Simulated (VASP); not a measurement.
# Bi₂Se₃: convergence, local potentials

Bi₂Se₃, R-3m (no. 166), 5 atoms in the cell. PBE, local potentials; PAW potentials Bi_d, Se (PBE set). VASP 6.6.1.

Wanted: top filled level over the potential at the emptiest point within 0.02 eV; mean exchange-correlation potential within 0.02 eV.

POSCAR:
```
Bi2Se3
1.0
    2.0715000000      1.1959810826      9.5453333333
   -2.0715000000      1.1959810826      9.5453333333
    0.0000000000     -2.3919621653      9.5453333333
Bi Se
2 3
Direct
    0.5992000000      0.5992000000      0.5992000000
    0.4008000000      0.4008000000      0.4008000000
    0.7883000000      0.7883000000      0.7883000000
    0.2117000000      0.2117000000      0.2117000000
    0.0000000000      0.0000000000      0.0000000000
```

The series start from Cutoff ENCUT (eV): 500; k mesh: 6 × 6 × 6; PREC: Accurate; ADDGRID: default. Each series keeps the choices made before it, and each single choice may use up half of a tolerance. Times cover all steps of a run.

## Cutoff ENCUT (eV)

| Cutoff ENCUT (eV) | Top filled level over the potential at the emptiest point (eV) | Mean exchange-correlation potential (eV) |
|---|---|---|
| 300 | -4.602 | -9.497 |
| 400 | -4.594 | -9.497 |
| 500 | -4.588 | -9.497 |
| 700 (reference) | -4.588 | -9.497 |

Chosen: 400, the loosest value from which every tighter one stays within half of the tolerance.

## k mesh

| k mesh | Top filled level over the potential at the emptiest point (eV) | Mean exchange-correlation potential (eV) |
|---|---|---|
| 3 × 3 × 3 | -4.604 | -9.499 |
| 4 × 4 × 4 | -4.602 | -9.498 |
| 6 × 6 × 6 | -4.594 | -9.497 |
| 8 × 8 × 8 | -4.590 | -9.497 |
| 11 × 11 × 11 (reference) | -4.589 | -9.497 |

Chosen: 6 × 6 × 6.

## PREC

| PREC | Top filled level over the potential at the emptiest point (eV) | Mean exchange-correlation potential (eV) |
|---|---|---|
| Accurate | -4.594 | -9.497 |
| Normal | -4.615 | -9.497 |
| Single | -4.584 | -9.495 |

Chosen: Accurate.

## ADDGRID

| ADDGRID | Top filled level over the potential at the emptiest point (eV) | Mean exchange-correlation potential (eV) | Time (s) |
|---|---|---|---|
| default | -4.594 | -9.497 | 103 |
| yes | -4.594 | -9.497 | 343 |

Chosen: default.

## All choices together

| Input | Top filled level over the potential at the emptiest point (eV) | Mean exchange-correlation potential (eV) |
|---|---|---|
| program defaults, k points 0.5 per Å apart (naive) | -4.623 | -9.497 |
| chosen settings | -4.594 | -9.497 |
| reference settings throughout | -4.583 | -9.497 |

The tolerance is met.

## The input

INCAR.step1:
```
  PREC = Accurate
  ENCUT = 400
  EDIFF = 1E-6
  ISMEAR = 0
  SIGMA = 0.02
  LASPH = T
  LREAL = F
  ALGO = Normal
  NELM = 120
  LWAVE = T
  LCHARG = F
  NBANDS = 32
  KPAR = 4
  GGA = PE
  LVHAR = T
```

INCAR.step2, as INCAR.step1 but for:
```
- LWAVE = T
- LVHAR = T
+ ISTART = 1
+ LWAVE = F
+ LVTOT = T
```

KPOINTS:
```
Automatic mesh
0
Gamma
  6 6 6
  0 0 0
```

Commands (each step's output is kept before the next begins):
```
cat potpaw_PBE.64/Bi_d/POTCAR potpaw_PBE.64/Se/POTCAR > POTCAR
cp INCAR.step1 INCAR
mpirun -np 4 vasp_std > vasp.out
mv LOCPOT LOCPOT.hartree
cp INCAR.step2 INCAR
mpirun -np 4 vasp_std > vasp.out
mv LOCPOT LOCPOT.total
```

Limits: the top filled level is the valence top on the mesh where the run has a gap and the Fermi level where it has none, and both move with the k mesh.

The chosen input took VASP 6.6.1 103 s on 4 cores (Intel Xeon Platinum 8488C (Sapphire Rapids)), a shared host.

## An input that fails: LVHAR left on beside LVTOT in the second step, whose file then holds the electrostatic part alone

It runs to its end, but against the unchanged starting input it is off by 0.000 eV in the top filled level over the potential at the emptiest point, 9.497 eV in the mean exchange-correlation potential.

Changes against the starting input:
```
(step 2)
+ LVHAR = True
```
